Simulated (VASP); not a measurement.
# BaPtO3 (P1) in VASP: notebook

The runs below take BaPtO3 through single point, with PBEsol.

All numbers are computed with VASP 6.6.1; they aren't measurements. Logs are shortened: lines on timing, memory, paths and dates and some standing lists are left out, and cuts for length are marked.

## 1. The cell of the first run

The typed cell holds 5 atoms: a = 4.147 Å, b = 4.150 Å, c = 4.066 Å, α = 91.54°, β = 89.84°, γ = 88.21°.

## 2. Single point, PBEsol

INCAR

```
SYSTEM = BaPtO3
  PREC = Accurate
  ENCUT = 700
  EDIFF = 1E-6
  ISMEAR = 0
  SIGMA = 0.15
  LREAL = .FALSE.
  LASPH = .TRUE.
  NELM = 120
  ALGO = Normal
  ISIF = 2
  LWAVE = .FALSE.
  LCHARG = .FALSE.
  GGA = PS
  NBANDS = 31
  GGA_COMPAT = .FALSE.
```

KPOINTS

```
regular mesh
0
G
  4 4 4
  0 0 0
```

POSCAR

```
BaPtO3
1.0
    4.1469253293      0.0646918195      0.0062994658
    0.0646918195      4.1487123410     -0.0550978629
    0.0062994658     -0.0550978629      4.0653717069
Ba Pt O
1 1 3
Direct
    0.0053600000      0.0159100000      0.0123800000
    0.5127600000      0.4963800000      0.5014100000
    0.4944400000      0.4849800000      0.0550700000
    0.5707400000      0.9975600000      0.5097900000
    0.0142700000      0.5044900000      0.4994400000
```

Potentials or basis: VASP PAW PBE potentials, release 64 (Ba_sv, Pt_sv_GW, O).

Command:

```console
> cat potpaw_PBE.64/Ba_sv/POTCAR potpaw_PBE.64/Pt_sv_GW/POTCAR potpaw_PBE.64/O/POTCAR > POTCAR
> mpirun -np 1 vasp_std > vasp.out
```

OUTCAR:

```text
SYSTEM = BaPtO3
   PREC = Accurate
   ENCUT = 700
   EDIFF = 1E-6
   ISMEAR = 0
   LREAL = .FALSE.
   LASPH = .TRUE.
   NELM = 120
   ISIF = 2
   GGA = PS

 ion  position               nearest neighbor table
   1  0.005  0.016  0.012-   4 2.71   4 2.73   5 2.80   3 2.83   3 2.86   5 2.93   5 2.94   5 2.95
                             3 2.96   4 3.10   4 3.10   3 3.11   2 3.41   2 3.53   2 3.53   2 3.58
   2  0.513  0.496  0.501-   3 1.82   5 2.07   4 2.08   5 2.08   4 2.10   3 2.25   1 3.41   1 3.53
                             1 3.53   1 3.58   1 3.61   1 3.63   1 3.63   1 3.64
   3  0.494  0.485  0.055-   2 1.82   2 2.25   1 2.83   1 2.86   1 2.96   1 3.11
   4  0.571  0.998  0.510-   2 2.08   2 2.10   1 2.71   1 2.73   1 3.10   1 3.10
   5  0.014  0.504  0.499-   2 2.07   2 2.08   1 2.80   1 2.93   1 2.94   1 2.95

  LATTYP: Found a triclinic cell.
 ALAT       =     7.1564790914
 B/A-ratio  =     0.5795356382
 C/A-ratio  =     0.5681215424
 COS(alpha) =     0.0028565691
 COS(beta)  =     0.5542366119
 COS(gamma) =     0.5992277284

  Lattice vectors:

 A1 = (  -4.2179166146,  -4.1583062976,  -4.0165733098)
 A2 = (  -4.1469253293,  -0.0646918195,  -0.0062994658)
 A3 = (  -0.0062994658,   0.0550978629,  -4.0653717069)

Analysis of symmetry for initial positions (statically):
=====================================================================
 Subroutine PRICEL returns:
 Original cell was already a primitive cell.

 Routine SETGRP: Setting up the symmetry group for a
 triclinic supercell.

 Subroutine GETGRP returns: Found  1 space group operations
 (whereof  1 operations were pure point group operations)
 out of a pool of  2 trial point group operations.

The static configuration has the point symmetry C_1 .

Analysis of symmetry for dynamics (positions and initial velocities):
=====================================================================
 Subroutine PRICEL returns:
 Original cell was already a primitive cell.

 Routine SETGRP: Setting up the symmetry group for a
 triclinic supercell.

 Subroutine GETGRP returns: Found  1 space group operations
 (whereof  1 operations were pure point group operations)
 out of a pool of  2 trial point group operations.

The dynamic configuration has the point symmetry C_1 .

 Subroutine INISYM returns: Found  1 space group operations
 (whereof  1 operations are pure point group operations),
 and found     1 'primitive' translations

----------------------------------------------------------------------------------------

                                     Primitive cell

  volume of cell :      69.9125

  direct lattice vectors                    reciprocal lattice vectors
     4.146925329  0.064691819  0.006299466     0.241201921 -0.003766758 -0.000424803
     0.064691819  4.148712341 -0.055097863    -0.003766758  0.241140862  0.003274012
     0.006299466 -0.055097863  4.065371707    -0.000424803  0.003274012  0.246024998

  length of vectors
     4.147434677  4.149582496  4.065749940     0.241231705  0.241192502  0.246047149

  position of ions in fractional coordinates (direct lattice)
     0.005360000  0.015910000  0.012380000
     0.512760000  0.496380000  0.501410000
     0.494440000  0.484980000  0.055070000
     0.570740000  0.997560000  0.509790000
     0.014270000  0.504490000  0.499440000

  ion indices of the primitive-cell ions
   primitive index   ion index
                 1           1
                 2           2
                 3           3
                 4           4
                 5           5

----------------------------------------------------------------------------------------

 KPOINTS: regular mesh

Automatic generation of k-mesh.
 Grid dimensions read from file:
 generate k-points for:    4    4    4

 Generating k-lattice:

  Cartesian coordinates                     Fractional coordinates (reciprocal lattice)
     0.060300480 -0.000941690 -0.000106201     0.250000000 -0.000000000 -0.000000000
    -0.000941690  0.060285215  0.000818503     0.000000000  0.250000000  0.000000000
    -0.000106201  0.000818503  0.061506250    -0.000000000  0.000000000  0.250000000

  Length of vectors
     0.060307926  0.060298125  0.061511787

  Shift w.r.t. Gamma in fractional coordinates (k-lattice)
     0.000000000  0.000000000  0.000000000

 Subroutine IBZKPT returns following result:
 ===========================================

 Found     36 irreducible k-points:

 Following reciprocal coordinates:
            Coordinates               Weight
  0.000000  0.000000  0.000000      1.000000
  0.250000 -0.000000 -0.000000      2.000000
  0.500000 -0.000000 -0.000000      1.000000
  0.000000  0.250000  0.000000      2.000000
  0.250000  0.250000  0.000000      2.000000
  0.500000  0.250000 -0.000000      2.000000
[... 16 lines left out ...]
 -0.000000 -0.250000  0.250000      2.000000
  0.250000 -0.250000  0.250000      2.000000
 [... further k-points ...]
   k-points           NKPTS =     36   k-points in BZ     NKDIM =     36   number of bands    NBANDS=     31
   number of dos      NEDOS =    301   number of ions     NIONS =      5
   total plane-waves  NPLWV =  46656
   dimension x,y,z NGX =    36 NGY =   36 NGZ =   36
   dimension x,y,z NGXF=    72 NGYF=   72 NGZF=   72
   ions per type =               1   1   3
   NGX,Y,Z   is equivalent  to a cutoff of  14.43, 14.42, 14.72 a.u.
   NGXF,Y,Z  is equivalent  to a cutoff of  28.86, 28.85, 29.44 a.u.
 SYSTEM =  BaPtO3
   PREC   = accura    normal or accurate (medium, high low for compatibility)
   ISTART =      0    job   : 0-new  1-cont  2-samecut
   ICHARG =      2    charge: 1-file 2-atom 10-const
   ISPIN  =      1    spin polarized calculation?
   LNONCOLLINEAR =      F non collinear calculations
   LSORBIT =      F    spin-orbit coupling
   LASPH  =      T    aspherical Exc in radial PAW
   ENCUT  =  700.0 eV  51.45 Ry    7.17 a.u.   8.95  8.95  8.77*2*pi/ulx,y,z
   NELM   =    120;   NELMIN=  2; NELMDL= -5     # of ELM steps
   EDIFF  = 0.1E-05   stopping-criterion for ELM
   LREAL  =      F    real-space projection
   EDIFFG = 0.1E-04   stopping-criterion for IOM
   NSW    =      0    number of steps for IOM
   IBRION =     -1    ionic relax: 0-MD 1-quasi-New 2-CG
   NFREE  =      0    steps in history (QN), initial steepest desc. (CG)
   ISIF   =      2    stress and relaxation
   ISYM   =      2    0-nonsym 1-usesym 2-fastsym
   POTIM  = 0.5000    time-step for ionic-motion
   TEBEG  =    0.0;   TEEND  =   0.0 temperature during run
   PSTRESS=    0.0 pullay stress
   NELECT =      46.0000    total number of electrons
   NUPDOWN=      -1.0000    fix difference up-down
   EMIN   =  10.00;   EMAX   =-10.00  energy-range for DOS
   EFERMI =   0.00;   METHOD = LEGACY
   ISMEAR =     0;   SIGMA  =   0.15  broadening in eV -4-tet -1-fermi 0-gaus
   EFERMI_NEDOS =   21; number of points for ismear=-14 and -15
   IALGO  =     38    algorithm
   IMIX   =      4    mixing-type and parameters
     AMIX     =   0.40;   BMIX     =  1.00
     AMIX_MAG =   1.60;   BMIX_MAG =  1.00
  volume/ion in A,a.u.               =      13.98        94.36
  Fermi-wavevector in a.u.,A,eV,Ry     =   1.423888  2.690759 27.585236  2.027458
  Thomas-Fermi vector in A             =   2.544438
   LORBIT       =      0    0 simple, 1 ext, 2 COOP (PROOUT), +10 PAW based schemes
   GGA     = PS    functional components
   LHFCALC =     F    Hartree Fock is set to
   AEXX    =    0.0000 exact exchange contribution
   IVDW    =     0    specifies the selected vdW correction
   LEPSILON=     F    determine dielectric tensor
   LRPA    =     F    only Hartree local field effects (RPA)
 non-spin polarized calculation
 Gauss-broadening in eV      SIGMA  =   0.15
  energy-cutoff  :      700.00
  volume of cell :       69.91
 maximum number of plane-waves:      2957
   NGX = 17   NGY = 17   NGZ = 17

 number of electron      45.9999997 magnetization

 Free energy of the ion-electron system (eV)
  ---------------------------------------------------
  ext. energy  EPLUGINS =         0.00000000
  ---------------------------------------------------
  free energy    TOTEN  =       -31.24423637 eV

  energy without entropy =      -31.18169125  energy(sigma->0) =      -31.21296381

 E-fermi :   4.2395     XC(G=0): -11.4827

 val. band max:        4.2387528608   @ k =   0.5000  -0.2500   0.2500
 cond. band min:       4.2524779640   @ k =   0.5000  -0.0000  -0.0000
 fundamental gap:      0.0137251032
 Fermi energy:         4.2395125206

 k-point     1 :       0.0000    0.0000    0.0000
  band No.  band energies     occupation
      1     -95.4092      2.00000
      2     -49.7387      2.00000
      3     -49.3607      2.00000
      4     -49.3133      2.00000
      5     -21.5355      2.00000
      6     -14.4239      2.00000
[... 23 lines left out ...]
     30      11.4997      0.00000
     31      11.6353      0.00000

 k-point     2 :       0.2500   -0.0000   -0.0000
  band No.  band energies     occupation
      1     -95.4092      2.00000
      2     -49.7386      2.00000
      3     -49.3609      2.00000
      4     -49.3144      2.00000
      5     -21.4960      2.00000
      6     -14.4746      2.00000
[... 23 lines left out ...]
     30      11.8138      0.00000
     31      12.0842      0.00000

 k-point     3 :       0.5000   -0.0000   -0.0000
  band No.  band energies     occupation
      1     -95.4091      2.00000
      2     -49.7386      2.00000
      3     -49.3610      2.00000
      4     -49.3155      2.00000
      5     -21.4555      2.00000
      6     -14.5439      2.00000
[... 23 lines left out ...]
     30      12.1085      0.00000
     31      12.6591      0.00000

 k-point     4 :       0.0000    0.2500    0.0000
  band No.  band energies     occupation
      1     -95.4092      2.00000
      2     -49.7386      2.00000
      3     -49.3619      2.00000
      4     -49.3134      2.00000
      5     -21.4963      2.00000
      6     -14.4786      2.00000
[... 23 lines left out ...]
     30      11.8158      0.00000
     31      12.0299      0.00000

 k-point     5 :       0.2500    0.2500    0.0000
  band No.  band energies     occupation
      1     -95.4092      2.00000
      2     -49.7386      2.00000
      3     -49.3620      2.00000
      4     -49.3145      2.00000
      5     -21.4639      2.00000
      6     -14.4409      2.00000
[... 23 lines left out ...]
     30      12.0694      0.00000
     31      12.1762      0.00000
[... 542 lines left out ...]
     30      13.2511      0.00000
     31      14.3145      0.00000

 k-point    22 :      -0.2500    0.5000    0.2500
  band No.  band energies     occupation
      1     -95.4091      2.00000
      2     -49.7403      2.00000
      3     -49.3630      2.00000
      4     -49.3144      2.00000
      5     -21.3973      2.00000
      6     -14.1472      2.00000
[... 23 lines left out ...]
     30      12.6002      0.00000
     31      13.5965      0.00000

 k-point    23 :      -0.0000   -0.2500    0.2500
  band No.  band energies     occupation
      1     -95.4091      2.00000
      2     -49.7404      2.00000
      3     -49.3618      2.00000
      4     -49.3133      2.00000
      5     -21.4573      2.00000
      6     -14.1996      2.00000
[... 23 lines left out ...]
     30      12.0315      0.00000
     31      12.2921      0.00000

 k-point    24 :       0.2500   -0.2500    0.2500
  band No.  band energies     occupation
      1     -95.4091      2.00000
      2     -49.7403      2.00000
      3     -49.3619      2.00000
      4     -49.3144      2.00000
      5     -21.4267      2.00000
      6     -14.1767      2.00000
[... 23 lines left out ...]
     30      12.1161      0.00000
     31      12.8254      0.00000

 [... further k-points ...]
[... 5 lines left out ...]
  --------------------------------------------------------------------------------------
  -------------------------------------------------------------------------------------
  Total       -0.3835742     -2.0046855      2.4380777     -0.8121069      0.7630248      0.0109613
  in kB       -8.7903322    -45.9411848     55.8731915    -18.6109744     17.4861656      0.2511985
  external PRESSURE =       0.3805582 kB  Pullay stress =       0.0000000 kB

 VOLUME and BASIS-vectors are now :
 -----------------------------------------------------------------------------
  energy-cutoff  :      700.00
  volume of cell :       69.91
      direct lattice vectors                 reciprocal lattice vectors
     4.146925329  0.064691819  0.006299466     0.241201921 -0.003766758 -0.000424803
     0.064691819  4.148712341 -0.055097863    -0.003766758  0.241140862  0.003274012
     0.006299466 -0.055097863  4.065371707    -0.000424803  0.003274012  0.246024998

 POSITION                                       TOTAL-FORCE (eV/Angst)
 -----------------------------------------------------------------------------------
      0.02333      0.06567      0.04949         0.293044     -0.301063     -0.117454
      2.16165      2.06488      2.01430         0.308646      0.360004      3.881159
      2.08213      2.04099      0.20027        -0.091930      0.003847     -4.241753
      2.43456      4.14742      2.02112        -0.455875     -0.007584      0.157106
      0.09496      2.06639      2.00270        -0.053885     -0.055204      0.320942
 -----------------------------------------------------------------------------------
    total drift:                                0.000032      0.000066     -0.000482

  FREE ENERGIE OF THE ION-ELECTRON SYSTEM (eV)
  ---------------------------------------------------
  free  energy   TOTEN  =       -31.2442363716 eV

  energy  without entropy=      -31.1816912530  energy(sigma->0) =      -31.21296381
```

Run time: 2.5 min. Hardware: 1 thread of Intel Xeon Platinum 8175M at 2.50GHz (Skylake/Cascade Lake), shared host; peak memory 0.29 GiB.

What came out:

| Item | Value |
| --- | --- |
| Free energy | -31.2442 eV |
| Pressure | 0.0 GPa |
| Largest force | 4.243 eV/Å |
| Band gap on the k mesh | zero (bands 23 and 24 overlap by 1.18 eV) |

Forces on the atoms (eV/Å):
```
Ba   0.293 -0.301 -0.117
Pt   0.309  0.360  3.881
O   -0.092  0.004 -4.242
O   -0.456 -0.008  0.157
O   -0.054 -0.055  0.321
```

Stress tensor (GPa, compression positive):
```
-0.88 -1.86  0.03
-1.86 -4.59  1.75
 0.03  1.75  5.59
```

Caveat: the k points lie up to 0.39 Å⁻¹ apart, too coarse for converged energies and pressures of a metal; the PAW data sets were made with another functional, which shifts forces and pressure a little; spin-orbit coupling is left out, which moves the levels of the heavy elements.

## 3. Single point, PBEsol

This run uses another cell than the first one, of 14.05 Å³/atom.

INCAR

```
ALGO     = Normal         # electronic algorithm
EDIFF    = 1E-6           # SCF threshold, eV
ENCUT    = 700            # plane-wave cutoff, eV
GGA      = PS             # functional
GGA_COMPAT= False        
ISIF     = 2              # what is computed and relaxed
ISMEAR   = 0              # smearing method
LASPH    = True           # aspherical terms in the spheres
LCHARG   = False          # write CHGCAR
LREAL    = False          # projectors in reciprocal space
LWAVE    = False          # write WAVECAR
NBANDS   = 31             # bands
NELM     = 120            # most SCF steps
PREC     = Accurate       # precision mode
SIGMA    = 0.15           # smearing width, eV
```

KPOINTS

```
k-points
0
Gamma
  4 4 4
```

POSCAR

```
BaPtO3
1.0
    4.1538600000      0.0648000000      0.0063100000
    0.0648000000      4.1556500000     -0.0551900000
    0.0063100000     -0.0551900000      4.0721700000
Ba Pt O
1 1 3
Direct
    0.0053600000      0.0159100000      0.0123800000
    0.5127600000      0.4963800000      0.5014100000
    0.4944400000      0.4849800000      0.0550700000
    0.5707400000      0.9975600000      0.5097900000
    0.0094540151      0.5045652094      0.4994484819
```

Potentials or basis: VASP PAW PBE potentials, release 64 (Ba_sv, Pt_sv_GW, O).

Command:

```console
> cat potpaw_PBE.64/Ba_sv/POTCAR potpaw_PBE.64/Pt_sv_GW/POTCAR potpaw_PBE.64/O/POTCAR > POTCAR
> mpirun -np 1 vasp_std > vasp.out
```

Wall time 2.9 min (1 thread of Intel Xeon Platinum 8375C at 2.90GHz (Ice Lake), shared host); peak memory 0.29 GiB.

It converged, with:

- Free energy: -31.2423 eV
- Pressure: -0.7 GPa
- Largest force: 4.122 eV/Å
- Band gap on the k mesh: zero (bands 23 and 24 overlap by 1.21 eV)

Forces on the atoms (eV/Å):
```
Ba   0.277 -0.293 -0.112
Pt   0.074  0.350  3.761
O   -0.122  0.001 -4.120
O   -0.474  0.003  0.157
O    0.245 -0.061  0.315
```

Stress tensor (GPa, compression positive):
```
-1.58 -1.83  0.09
-1.83 -5.04  1.72
 0.09  1.72  4.61
```

Levels at points of the mesh, in eV from the Fermi level:
| k point | band 19 | band 20 | band 21 | band 22 | band 23 | band 24 | band 25 | band 26 | band 27 | band 28 |
| --- | --- | --- | --- | --- | --- | --- | --- | --- | --- | --- |
| (0.00, 0.00, 0.00) | -2.19 | -1.97 | -1.83 | -1.34 | -1.12 | -0.78 | -0.28 | 3.76 | 4.08 | 4.19 |
| (0.50, 0.00, 0.00) | -2.75 | -2.47 | -1.61 | -0.55 | -0.11 | 0.01 | 1.53 | 5.71 | 6.18 | 7.01 |
| (0.00, 0.50, 0.00) | -2.63 | -2.54 | -1.71 | -0.74 | -0.35 | -0.19 | 1.33 | 5.76 | 6.12 | 7.06 |
| (0.50, 0.50, 0.00) | -2.27 | -1.04 | -0.35 | -0.26 | -0.24 | 0.26 | 4.18 | 6.18 | 6.82 | 8.39 |
| (0.00, 0.00, 0.50) | -2.64 | -2.26 | -1.67 | -0.87 | -0.04 | -0.02 | 1.37 | 5.89 | 6.11 | 6.89 |
| (0.50, 0.00, 0.50) | -1.87 | -1.29 | -0.26 | -0.12 | -0.05 | 0.13 | 4.76 | 6.17 | 6.70 | 7.91 |
| (0.00, 0.50, 0.50) | -1.84 | -1.32 | -0.48 | -0.22 | -0.15 | -0.06 | 4.39 | 6.28 | 6.69 | 7.94 |
| (0.50, 0.50, 0.50) | -1.21 | -0.97 | 0.25 | 0.41 | 0.43 | 3.86 | 4.57 | 5.13 | 5.32 | 5.86 |

Caveat: the k points lie up to 0.39 Å⁻¹ apart, too coarse for converged energies and pressures of a metal; the PAW data sets were made with another functional, which shifts forces and pressure a little; spin-orbit coupling is left out, which moves the levels of the heavy elements.
